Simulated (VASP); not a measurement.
# Sr₄CH₃: adsorption on a surface

Sr₄CH₃, slab, 8 atoms in the cell. RPBE with D3; PAW potentials Sr_sv, C, H (PBE set).

Crystal: Sr, Fm-3m; Vacuum (Å): 16; k-point spacing in the plane (1/Å): 0.16; Face: (1 0 0); Atomic planes: 4; Dipole correction: yes; Starting cell: bulk cell relaxed first with the same functional; Adsorbate: CH3; Site: top; Surface cell: 1, 1; Vacuum around the gas molecule (Å): 13.

## Input

INCAR.step1:
```
ALGO = Normal
EDIFF = 1E-6
EDIFFG = -0.01
ENCUT = 725
GGA = RP
IBRION = 2
ISMEAR = 0
ISYM = 0
IVDW = 11
LASPH = T
LCHARG = F
LREAL = F
LWAVE = F
NELM = 120
NSW = 40
PREC = Accurate
SIGMA = 0.01
```

INCAR.step3:
```
ALGO = Normal
AMIN = 0.01
DIPOL = 0.5 0.5 0.5
EDIFF = 1E-6
ENCUT = 725
GGA = RP
IDIPOL = 3
ISMEAR = 1
IVDW = 11
KPAR = 4
LASPH = T
LCHARG = F
LDIPOL = T
LREAL = Auto
LVACPOTAV = T
LVHAR = T
LWAVE = F
NELM = 120
PREC = Accurate
SIGMA = 0.05
```

KPOINTS.step1:
```
Automatic mesh
0
Gamma
  1 1 1
  0 0 0
```

KPOINTS.step3:
```
Automatic mesh
0
Gamma
  10 10 1
  0 0 0
```

POSCAR.step1:
```
H4C
1.0
   14.2600000000      0.0000000000      0.0000000000
    0.0000000000     14.5600000000      0.0000000000
    0.0000000000      0.0000000000     14.8600000000
C H
1 4
Direct
    0.5000000000      0.5000000000      0.5000000000
    0.5441795231      0.5432692308      0.5423956931
    0.4558204769      0.4567307692      0.5423956931
    0.4558204769      0.5432692308      0.4576043069
    0.5441795231      0.4567307692      0.4576043069
```

POSCAR.step2:
```
H
1.0
   13.7500000000      0.0000000000      0.0000000000
    0.0000000000     14.0500000000      0.0000000000
    0.0000000000      0.0000000000     14.3500000000
H
2
Direct
    0.5000000000      0.5000000000      0.4738675958
    0.5000000000      0.5000000000      0.5261324042
```

POSCAR.step3:
```
Sr
1.0
    4.3418629217      0.0000000000      0.0000000000
    0.0000000000      4.3418629217      0.0000000000
    0.0000000000      0.0000000000     25.2104821426
Sr
4
Direct
    0.2500000000      0.2500000000      0.3173283222
    0.7500000000      0.7500000000      0.4391094407
    0.2500000000      0.2500000000      0.5608905593
    0.7500000000      0.7500000000      0.6826716778
```

POSCAR.step4:
```
Sr4H3C
1.0
    4.3418629217      0.0000000000      0.0000000000
    0.0000000000      4.3418629217      0.0000000000
    0.0000000000      0.0000000000     28.2162821426
Sr C H
4 1 3
Direct
    0.2500000000      0.2500000000      0.2835242418
    0.7500000000      0.7500000000      0.3923323653
    0.2500000000      0.2500000000      0.5011404889
    0.7500000000      0.7500000000      0.6099486125
    0.7500000000      0.7500000000      0.7040715727
    0.9872253612      0.7500000000      0.7164757582
    0.6325388988      0.9549811373      0.7164757582
    0.6325388988      0.5450188627      0.7164757582
```

Commands (each step's output is kept before the next begins):
```
cat potpaw_PBE.64/C/POTCAR potpaw_PBE.64/H/POTCAR > POTCAR
cp INCAR.step1 INCAR
cp KPOINTS.step1 KPOINTS
cp POSCAR.step1 POSCAR
mpirun -np 4 vasp_gam > vasp.out
cat potpaw_PBE.64/H/POTCAR > POTCAR
rm WAVECAR CHG
cp POSCAR.step2 POSCAR
mpirun -np 4 vasp_gam > vasp.out
cat potpaw_PBE.64/Sr_sv/POTCAR > POTCAR
rm WAVECAR CHG
cp INCAR.step3 INCAR
cp KPOINTS.step3 KPOINTS
cp POSCAR.step3 POSCAR
mpirun -np 4 vasp_std > vasp.out
cat potpaw_PBE.64/Sr_sv/POTCAR potpaw_PBE.64/C/POTCAR potpaw_PBE.64/H/POTCAR > POTCAR
rm WAVECAR CHG
cp POSCAR.step4 POSCAR
mpirun -np 4 vasp_std > vasp.out
```

## Result

- Adsorption energy (eV per adsorbate): 1.16
- Height over the top plane (Å): 2.66
- Shortest bond to the surface (Å): 2.66
- Moved sideways (Å): 0.00
- Change of the work function (eV): 3.03

The work function changes by +3.03 eV.

Limits: CH3 on the (100) face, one per 1×1 surface cell, energies counted from the clean slab and CH₄ less half an H₂ molecule; the atoms keep their starting positions, so the number serves for convergence, not as the relaxed result.

VASP 6.6.1 took 1453 s on 4 cores (Intel Xeon Platinum 8375C @ 2.90GHz (Ice Lake)), a shared host.
